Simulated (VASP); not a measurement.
# B15P16 (a cell with a defect) in VASP: further runs, part 2 of 2

VASP 6.6.1. The steps go on from the part before.

## Step 4: Single point, PBE

File INCAR:

```
PREC = Accurate
ENCUT = 420
EDIFF = 1E-6
ISMEAR = -1
SIGMA = 0.01
LREAL = Auto
LASPH = True
NELM = 120
ALGO = Normal
ISIF = 2
LWAVE = False
LCHARG = False
GGA = PE
NELECT = 128.0
NBANDS = 84
GGA_COMPAT = False
```

File KPOINTS:

```
Automatic mesh
0
Gamma
  1 1 1
  0.25 0.25 0.25
```

File POSCAR:

```
B15P16
1.0
   -4.5480984036      4.5480984036     -4.5480984036
    4.5480984036      4.5480984036      4.5480984036
    4.5480984036     -4.5480984036     -4.5480984036
B P
15 16
Direct
    0.0028835758     -0.0008578533      0.0033966688
    0.0031372534      0.2523334565      0.7502544054
   -0.0022657470      0.5002463131      0.4994128192
   -0.0022312396      0.7481747999      0.2513911426
    0.2511402577      0.0002791457      0.7515919617
    0.2508565932      0.2469764829      0.4992235422
    0.2509145982      0.7479830693     -0.0019429950
    0.5041903483      0.0014904661      0.5047074928
    0.4989111699      0.2469651417      0.2513641916
    0.4988739182      0.5002806304     -0.0016810723
    0.5040640503      0.7533157017      0.7523564344
    0.7506317877      0.0001759029      0.2513580672
    0.7500257870      0.2524754010      0.0035282454
    0.7508627817      0.5002245926      0.7512287376
    0.7521363694      0.7535390583      0.5046516512
    0.0018101192      0.0005473121      0.7517482848
    0.0003864577      0.2496988455      0.5005458558
    0.0035285056      0.5003689351      0.2515893299
    0.0005355679      0.7493733460      0.0007775852
    0.2510219763     -0.0001374787      0.5019157514
    0.2510692497      0.2529878219      0.2515226694
    0.2508782818      0.5001466408      0.0041805831
    0.2509483801      0.7504998141      0.7509691125
    0.5011761925     -0.0001799067      0.2513734735
    0.5002464338      0.2499068145      0.0010742886
    0.5012720134      0.5002189129      0.7511073978
    0.4981270114      0.7473339681      0.4984488260
    0.7512690258      0.0006187220      0.0020920585
    0.7513703763      0.2510236738      0.7517854520
    0.7505971872      0.5002751269      0.5017968321
    0.7505053932      0.7506836675      0.2513592111
```

Potentials or basis: VASP PAW PBE potentials, release 64 (B, P).

On the command line:

```bash
> cat potpaw_PBE.64/B/POTCAR potpaw_PBE.64/P/POTCAR > POTCAR
> mpirun -np 1 vasp_std > vasp.out
```

OUTCAR:

```text
PREC = Accurate
   ENCUT = 420
   EDIFF = 1E-6
   ISMEAR = -1
   LREAL = Auto
   LASPH = True
   NELM = 120
   ISIF = 2
   GGA = PE
   NELECT = 128.0

 ion  position               nearest neighbor table
   1  0.003  0.999  0.003-  19 1.95  21 1.97  28 1.98  16 1.98
   2  0.003  0.252  0.750-  17 1.95  22 1.97  29 1.98  16 1.98
   3  0.998  0.500  0.499-  30 1.95  18 1.97  23 1.98  17 1.98
   4  0.998  0.748  0.251-  31 1.95  18 1.97  20 1.98  19 1.98
   5  0.251  0.000  0.752-  25 1.96  16 1.97  20 1.97  23 1.97
   6  0.251  0.247  0.499-  20 1.95  21 1.97  17 1.98  26 1.98
[... 9 lines left out ...]
  16  0.002  0.001  0.752-  15 1.95   5 1.97   1 1.98   2 1.98
  17  0.000  0.250  0.501-   2 1.95  12 1.97   3 1.98   6 1.98
  18  0.004  0.500  0.252-   4 1.97   3 1.97  13 1.97
  19  0.001  0.749  0.001-   1 1.95  14 1.97   7 1.98   4 1.98
  20  0.251  1.000  0.502-   6 1.95   5 1.97   8 1.98   4 1.98
  21  0.251  0.253  0.252-   6 1.97   9 1.97   1 1.97
  22  0.251  0.500  0.004-   2 1.97   7 1.97  10 1.97
  23  0.251  0.750  0.751-   7 1.95   5 1.97   3 1.98  11 1.98
  24  0.501  1.000  0.251-   9 1.95  12 1.96   8 1.98   7 1.98
  25  0.500  0.250  0.001-  13 1.95   5 1.96   9 1.98  10 1.98
  26  0.501  0.500  0.751-  10 1.95  14 1.97  11 1.98   6 1.98
  27  0.498  0.747  0.498-  15 1.97  11 1.97   8 1.97
  28  0.751  0.001  0.002-  11 1.95  12 1.97   1 1.98  13 1.98
  29  0.751  0.251  0.752-   8 1.95  14 1.97  13 1.98   2 1.98
  30  0.751  0.500  0.502-   3 1.95  14 1.96  15 1.98   9 1.98
  31  0.751  0.751  0.251-   4 1.95  12 1.97  10 1.98  15 1.98

  LATTYP: Found a body centered cubic cell.
 ALAT       =     9.0961968072

  Lattice vectors:

 A1 = (  -4.5480984036,   4.5480984036,  -4.5480984036)
 A2 = (   4.5480984036,   4.5480984036,   4.5480984036)
 A3 = (   4.5480984036,  -4.5480984036,  -4.5480984036)

Analysis of symmetry for initial positions (statically):
[... 182 lines left out ...]
  Thomas-Fermi vector in A             =   2.279474
   LORBIT       =      0    0 simple, 1 ext, 2 COOP (PROOUT), +10 PAW based schemes
   GGA     = PE    functional components
   LHFCALC =     F    Hartree Fock is set to
   AEXX    =    0.0000 exact exchange contribution
   IVDW    =     0    specifies the selected vdW correction
   LEPSILON=     F    determine dielectric tensor
   LRPA    =     F    only Hartree local field effects (RPA)
 non-spin polarized calculation
  energy-cutoff  :      420.00
  volume of cell :      376.31
 maximum number of plane-waves:      7416
 NGX is ok and might be reduce to    54
   NGX = 27   NGY = 27   NGZ = 27

 number of electron     127.9999987 magnetization

 Free energy of the ion-electron system (eV)
  ---------------------------------------------------
  ext. energy  EPLUGINS =         0.00000000
  ---------------------------------------------------
  free energy    TOTEN  =      -171.11678785 eV

  energy without entropy =     -171.11678785  energy(sigma->0) =     -171.11678785

 E-fermi :   8.0052     XC(G=0): -10.8773

 val. band max:        7.7318569095   @ k =   0.2500   0.2500   0.2500
 cond. band min:       9.4303110916   @ k =   0.2500   0.2500   0.2500
 fundamental gap:      1.6984541821
 Fermi energy:         8.0051697873

 k-point     1 :       0.2500    0.2500    0.2500
  band No.  band energies     occupation
      1      -7.2984      2.00000
      2      -7.2969      2.00000
      3      -7.2956      2.00000
      4      -6.7039      2.00000
      5      -4.7681      2.00000
      6      -4.7676      2.00000
[... 68 lines left out ...]
     75       9.9193      0.00000
     76      10.2488      0.00000
 [bands above 76 left out]

------------------------ aborting loop because EDIFF is reached ----------------------------------------

  FORCE on cell =-STRESS in cart. coord.  units (eV):
  Direction    XX          YY          ZZ          XY          YZ          ZX
  --------------------------------------------------------------------------------------
  -------------------------------------------------------------------------------------
  Total       35.5089816     35.5092070     35.5221260     -0.0158412     -0.0030060     -0.0027861
  in kB      151.1817089    151.1826684    151.2376718     -0.0674449     -0.0127983     -0.0118621
  external PRESSURE =     151.2006830 kB  Pullay stress =       0.0000000 kB

 VOLUME and BASIS-vectors are now :
 -----------------------------------------------------------------------------
  energy-cutoff  :      420.00
  volume of cell :      376.31
      direct lattice vectors                 reciprocal lattice vectors
    -4.548098404  4.548098404 -4.548098404     0.000000000  0.109936056 -0.109936056
     4.548098404  4.548098404  4.548098404     0.109936056  0.109936056  0.000000000
     4.548098404 -4.548098404 -4.548098404     0.109936056  0.000000000 -0.109936056

 POSITION                                       TOTAL-FORCE (eV/Angst)
 -----------------------------------------------------------------------------------
      4.54653      4.54186      4.51563        -0.002247      0.011614     -0.027589
      4.54560     -2.25032     -2.27886         0.006372     -0.009572     -0.004522
      0.00875      4.54158     -4.53400        -0.009096      0.000787      0.006896
      0.00817      6.79737     -2.27853        -0.002359     -0.002173      0.003012
      2.27737     -2.27483     -4.55926        -0.007507     -0.006084      0.013148
      2.25287     -0.00632     -2.28816         0.001640     -0.001887     -0.007875
[... 23 lines left out ...]
      1.14373      3.40687     -3.42071        -0.003774     -0.002958      0.007220
      1.14402      5.68435     -1.14240        -0.001985      0.002204     -0.012323
 -----------------------------------------------------------------------------------
    total drift:                                0.000194      0.000331      0.000251

  FREE ENERGIE OF THE ION-ELECTRON SYSTEM (eV)
  ---------------------------------------------------
  free  energy   TOTEN  =      -171.1167878503 eV

  energy  without entropy=     -171.1167878503  energy(sigma->0) =     -171.11678785
```

OSZICAR:

```text
N       E                     dE             d eps       ncg     rms          rms(c)
DAV:   1     0.397705879142E+03    0.39771E+03   -0.50491E+04   168   0.116E+03
DAV:   2    -0.147116150660E+03   -0.54482E+03   -0.51224E+03   204   0.212E+02
DAV:   3    -0.182460508530E+03   -0.35344E+02   -0.34771E+02   208   0.509E+01
DAV:   4    -0.183098206132E+03   -0.63770E+00   -0.63261E+00   208   0.768E+00
DAV:   5    -0.183120048374E+03   -0.21842E-01   -0.21817E-01   208   0.121E+00    0.285E+01
DAV:   6    -0.172636079990E+03    0.10484E+02   -0.20424E+01   192   0.111E+01    0.158E+01
DAV:   7    -0.171199688387E+03    0.14364E+01   -0.49641E+00   208   0.550E+00    0.473E+00
DAV:   8    -0.171104733565E+03    0.94955E-01   -0.46322E-01   200   0.191E+00    0.145E+00
DAV:   9    -0.171115797931E+03   -0.11064E-01   -0.35507E-02   200   0.574E-01    0.306E-01
DAV:  10    -0.171116198614E+03   -0.40068E-03   -0.32043E-03   192   0.161E-01    0.119E-01
DAV:  11    -0.171116732558E+03   -0.53394E-03   -0.62040E-04   208   0.808E-02    0.560E-02
DAV:  12    -0.171116759749E+03   -0.27191E-04   -0.18557E-05   208   0.143E-02    0.265E-02
DAV:  13    -0.171116786408E+03   -0.26659E-04   -0.31692E-05   192   0.196E-02    0.784E-03
DAV:  14    -0.171116787702E+03   -0.12939E-05   -0.12048E-06   136   0.370E-03    0.435E-03
DAV:  15    -0.171116787850E+03   -0.14864E-06   -0.18703E-07   120   0.127E-03
   1 F= -.17111679E+03 E0= -.17111679E+03  d E =-.207966E-11
```

stdout:

```text
POSCAR found type information on POSCAR B P
 POSCAR found :  2 types and      31 ions
 scaLAPACK will be used
 LDA part: xc-table for (Slater+PW92), standard interpolation
 POSCAR, INCAR and KPOINTS ok, starting setup
 FFT: planning ... GRIDC
 FFT: planning ... GRID_SOFT
 FFT: planning ... GRID
 WAVECAR not read
 entering main loop
 the old and the new charge density differ
 old charge density:   125.00000 new  128.00000
    0.285E+01
```

Run time: 1.7 min. Hardware: 1 thread of Intel Xeon 8481C, shared host; peak memory 0.36 GiB.

Results:

| Item | Value |
| --- | --- |
| Free energy | -171.1168 eV |
| Largest force | 0.030 eV/Å |

Forces in eV/Å, atoms in the order of the input:
```
B   -0.002  0.012 -0.028
B    0.006 -0.010 -0.005
B   -0.009  0.001  0.007
B   -0.002 -0.002  0.003
B   -0.008 -0.006  0.013
B    0.002 -0.002 -0.008
B    0.008 -0.007 -0.006
B   -0.022 -0.017 -0.007
B    0.017 -0.002  0.010
B    0.001 -0.008  0.008
B   -0.001  0.009  0.001
B   -0.016  0.018 -0.007
B    0.010 -0.014  0.002
B    0.006 -0.013 -0.011
B   -0.007 -0.010  0.009
P    0.019  0.002  0.006
P    0.000  0.015  0.001
P   -0.006  0.000  0.007
P    0.023 -0.006 -0.005
P    0.001  0.003  0.013
P   -0.018 -0.013  0.008
P   -0.010  0.015  0.009
P    0.006  0.008 -0.003
P   -0.002 -0.001 -0.002
P   -0.006  0.006 -0.008
P   -0.010  0.006  0.006
P    0.022  0.015 -0.009
P    0.004 -0.008  0.001
P   -0.001  0.010  0.000
P   -0.004 -0.003  0.007
P   -0.002  0.002 -0.012
```

Caveat: the k points lie up to 0.98 Å⁻¹ apart, too coarse for converged energies, forces and pressures; the cell carries a net charge on a neutralising background, which shifts energy and pressure; the cell is charged against a uniform background, so pressure and absolute levels hang on convention.

## Step 5: Single point, PBE, collinear spin

File INCAR:

```
  ALGO = Normal
  EDIFF = 1E-6
  ENCUT = 420
  GGA = PE
  GGA_COMPAT = False
  ISIF = 2
  ISMEAR = -1
  ISPIN = 2
  LASPH = True
  LCHARG = False
  LORBIT = 11
  LREAL = Auto
  LWAVE = False
  MAGMOM = 0.02 0.04 0.02 0.04 0.02 0.02 0.02 0.02 0.04 0.02 0.04 0.03 0.02 0.02 0.02 0.02 0.02 0.12 0.02 0.02 0.12 0.12 0.02 0.02 0.02 0.02 0.12 0.02 0.02 0.02 0.02
  NBANDS = 88
  NELECT = 126.0
  NELM = 200
  NUPDOWN = 2.0
  PREC = Accurate
  SIGMA = 0.01
```

File KPOINTS:

```
k-points
0
Gamma
  1 1 1
```

File POSCAR:

```
B15P16
1.0
   -4.5480984036      4.5480984036     -4.5480984036
    4.5480984036      4.5480984036      4.5480984036
    4.5480984036     -4.5480984036     -4.5480984036
B P
15 16
Direct
   -0.0015123925     -0.0026354762     -0.0002821451
    0.0027811298      0.2533217523      0.7551286673
   -0.0029813225      0.4995094517      0.5005509026
    0.0018682871      0.7475592718      0.2501546205
    0.2499384259      0.0005144947      0.7502341614
    0.2490096845      0.2478613694      0.5007526947
    0.2508208771      0.7518871982     -0.0015720841
    0.5027269447      0.0037061287      0.5020240988
    0.4970981470      0.2525987235      0.2501572417
    0.5013522533      0.5013880048     -0.0016097039
    0.4979080982      0.7484521917      0.7453036870
    0.7499119991      0.0004449410      0.2501405973
    0.7464601279      0.2490982899     -0.0003104938
    0.7499031145      0.5004588788      0.7501282088
    0.7533799060      0.7534824863      0.5022568134
    0.0019022844      0.0018911938      0.7519913032
    0.0003113951      0.2509403834      0.5024266617
   -0.0049862008      0.4936259102      0.2499769561
   -0.0002440506      0.7486140872     -0.0002884317
    0.2503033849     -0.0009869454      0.5006035360
    0.2433778285      0.2451838452      0.2502156145
    0.2565597447      0.5069849272      0.0015334010
    0.2495012789      0.7505197670      0.7483309854
    0.4995301273      0.0022794621      0.2502094507
    0.4979992823      0.2502876564     -0.0004135839
    0.5000590187      0.5001315405      0.7484616100
    0.5049568188      0.7553377288      0.4984130528
    0.7479791677     -0.0013411604     -0.0021569343
    0.7512053130      0.2522925404      0.7519149478
    0.7486513765      0.5009364933      0.5007131046
    0.7518275489      0.7500400241      0.2502392389
```

Potentials or basis: VASP PAW PBE potentials, release 64 (B, P).

On the command line:

```bash
> cat potpaw_PBE.64/B/POTCAR potpaw_PBE.64/P/POTCAR > POTCAR
> mpirun -np 1 vasp_gam > vasp.out
```

OUTCAR:

```text
EDIFF = 1E-6
   ENCUT = 420
   GGA = PE
   ISIF = 2
   ISMEAR = -1
   ISPIN = 2
   LASPH = True
   LORBIT = 11
   LREAL = Auto
   NELECT = 126.0
   NELM = 200
   NUPDOWN = 2.0
   PREC = Accurate

 ion  position               nearest neighbor table
   1  0.998  0.997  1.000-  21 1.95  19 1.96  28 1.97  16 1.97
   2  0.003  0.253  0.755-  16 1.97  29 1.97  17 1.98  22 1.98
   3  0.997  0.500  0.501-  18 1.95  30 1.96  17 1.97  23 1.97
   4  0.002  0.748  0.250-  19 1.97  20 1.97  31 1.98  18 1.98
   5  0.250  0.001  0.750-  25 1.96  16 1.96  23 1.96  20 1.96
   6  0.249  0.248  0.501-  21 1.95  20 1.96  17 1.97  26 1.97
[... 9 lines left out ...]
  16  0.002  0.002  0.752-  15 1.96   5 1.96   2 1.97   1 1.97
  17  0.000  0.251  0.502-   6 1.97   3 1.97  12 1.98   2 1.98
  18  0.995  0.494  0.250-  13 1.95   3 1.95   4 1.98
  19  1.000  0.749  1.000-   1 1.96  14 1.96   4 1.97   7 1.97
  20  0.250  0.999  0.501-   6 1.96   5 1.96   4 1.97   8 1.97
  21  0.243  0.245  0.250-   1 1.95   6 1.95   9 1.98
  22  0.257  0.507  0.002-  10 1.95   7 1.95   2 1.98
  23  0.250  0.751  0.748-   7 1.96   5 1.96  11 1.97   3 1.97
  24  0.500  0.002  0.250-   8 1.97   7 1.97  12 1.98   9 1.98
[... 418 lines left out ...]
 VOLUME and BASIS-vectors are now :
 -----------------------------------------------------------------------------
  energy-cutoff  :      420.00
  volume of cell :      376.31
      direct lattice vectors                 reciprocal lattice vectors
    -4.548098404  4.548098404 -4.548098404     0.000000000  0.109936056 -0.109936056
     4.548098404  4.548098404  4.548098404     0.109936056  0.109936056  0.000000000
     4.548098404 -4.548098404 -4.548098404     0.109936056  0.000000000 -0.109936056

 POSITION                                       TOTAL-FORCE (eV/Angst)
 -----------------------------------------------------------------------------------
      4.54171      4.53052     -4.55192         0.006432     -0.071176      0.059141
      4.57388     -2.26962     -2.29492         0.073834     -0.127179     -0.067119
      0.01383      4.52980     -4.53928        -0.005281     -0.060802     -0.070988
      4.52920      2.27074      2.25375        -0.073347      0.134552     -0.075174
      2.27773     -2.27305     -4.54654         0.004123      0.000789      0.002300
      2.27225     -0.01765     -2.28270         0.060956     -0.071667      0.005339
[... 23 lines left out ...]
      1.15066      3.40596     -3.40392         0.081900     -0.078869      0.079621
      1.12998      5.69253     -1.14624         0.071405     -0.058863      0.069037
 -----------------------------------------------------------------------------------
    total drift:                                0.003920      0.001195     -0.000888

  FREE ENERGIE OF THE ION-ELECTRON SYSTEM (eV)
  ---------------------------------------------------
  free  energy   TOTEN  =      -184.3807420505 eV

  energy  without entropy=     -184.3807090327  energy(sigma->0) =     -184.38072554

 total charge

# of ion       s       p       d       tot
------------------------------------------
    1        0.655   1.299   0.000   1.954
    2        0.653   1.277   0.000   1.930
    3        0.655   1.299   0.000   1.954
    4        0.653   1.277   0.000   1.930
    5        0.659   1.306   0.000   1.965
    6        0.655   1.299   0.000   1.954
[... 23 lines left out ...]
   30        0.989   1.593   0.000   2.582
   31        0.992   1.581   0.000   2.573
--------------------------------------------------
tot         25.792  44.628   0.000  70.420

 magnetization (x)

# of ion       s       p       d       tot
------------------------------------------
    1        0.000   0.015   0.000   0.015
    2        0.002   0.034   0.000   0.036
    3        0.000   0.015   0.000   0.015
    4        0.002   0.035   0.000   0.037
    5       -0.000   0.014   0.000   0.013
    6        0.000   0.016   0.000   0.016
[... 23 lines left out ...]
   30        0.003   0.013   0.000   0.016
   31       -0.000   0.023   0.000   0.023
--------------------------------------------------
tot          0.115   1.059   0.000   1.174
```

OSZICAR:

```text
N       E                     dE             d eps       ncg     rms          rms(c)
DAV:   1     0.734937810653E+03    0.73494E+03   -0.55737E+04   352   0.114E+03
DAV:   2    -0.111642069336E+03   -0.84658E+03   -0.78166E+03   496   0.240E+02
DAV:   3    -0.193914654001E+03   -0.82273E+02   -0.79725E+02   440   0.712E+01
DAV:   4    -0.195806879655E+03   -0.18922E+01   -0.18808E+01   432   0.127E+01
DAV:   5    -0.195839809087E+03   -0.32929E-01   -0.32909E-01   424   0.163E+00    0.284E+01
DAV:   6    -0.185850763935E+03    0.99890E+01   -0.20117E+01   384   0.107E+01    0.155E+01
DAV:   7    -0.184476849219E+03    0.13739E+01   -0.46377E+00   440   0.513E+00    0.502E+00
DAV:   8    -0.184370697159E+03    0.10615E+00   -0.40307E-01   416   0.173E+00    0.250E+00
DAV:   9    -0.184375445066E+03   -0.47479E-02   -0.32164E-02   400   0.503E-01    0.811E-01
DAV:  10    -0.184379428548E+03   -0.39835E-02   -0.63750E-03   424   0.221E-01    0.303E-01
DAV:  11    -0.184380515361E+03   -0.10868E-02   -0.28776E-03   400   0.136E-01    0.112E-01
DAV:  12    -0.184380627111E+03   -0.11175E-03   -0.28918E-04   400   0.604E-02    0.725E-02
DAV:  13    -0.184380699669E+03   -0.72558E-04   -0.41791E-04   448   0.384E-02    0.520E-02
DAV:  14    -0.184380710193E+03   -0.10524E-04   -0.54653E-05   424   0.226E-02    0.310E-02
DAV:  15    -0.184380732518E+03   -0.22325E-04   -0.44748E-05   416   0.158E-02    0.175E-02
DAV:  16    -0.184380741244E+03   -0.87254E-05   -0.17251E-05   408   0.118E-02    0.559E-03
DAV:  17    -0.184380742051E+03   -0.80696E-06   -0.24385E-06   320   0.523E-03
   1 F= -.18438074E+03 E0= -.18438073E+03  d E =-.330179E-04  mag=     2.0000
```

Run time: 2.6 min. Hardware: 1 thread of Intel Xeon 8481C, shared host; peak memory 0.47 GiB.

What came out:

| Property | Result |
| --- | --- |
| Free energy | -184.3807 eV |
| Largest force | 0.198 eV/Å |
| Net moment | 2.00 μB per cell |
| Site moments | B +0.01, +0.04, +0.02, +0.03 (each value once); P +0.02, +0.15, +0.16 (each value once) μB |
| Valence electrons inside the program's atomic spheres | B 1.95, 1.93, 1.97, 1.96 (each value once); P 2.58, 2.57, 2.56 (each value once) |

Forces in eV/Å, atoms in the order of the input:
```
B    0.006 -0.071  0.059
B    0.074 -0.127 -0.067
B   -0.005 -0.061 -0.071
B   -0.073  0.135 -0.075
B    0.004  0.001  0.002
B    0.061 -0.072  0.005
B    0.065  0.068 -0.004
B   -0.004  0.065  0.068
B    0.074  0.121  0.067
B    0.009  0.071 -0.062
B   -0.072 -0.130  0.077
B    0.001  0.001 -0.002
B   -0.073 -0.067 -0.009
B    0.004 -0.001  0.002
B   -0.073  0.064  0.008
P    0.069  0.074 -0.076
P   -0.070  0.053  0.067
P   -0.080  0.144 -0.085
P   -0.080 -0.072 -0.072
P   -0.073 -0.076 -0.076
P    0.081  0.157  0.091
P    0.086 -0.151 -0.086
P   -0.077  0.071  0.075
P   -0.067 -0.054 -0.063
P    0.076 -0.076  0.079
P   -0.079  0.078  0.067
P   -0.085 -0.147  0.081
P    0.068  0.059 -0.071
P    0.080  0.081 -0.079
P    0.082 -0.079  0.080
P    0.071 -0.059  0.069
```

Caveat: the k points lie up to 0.98 Å⁻¹ apart, too coarse for converged energies, forces and pressures; the cell carries a net charge on a neutralising background, which shifts energy and pressure; the cell is charged against a uniform background, so pressure and absolute levels hang on convention; the total moment is fixed, so each spin has its own Fermi level and the state may be an excited one.
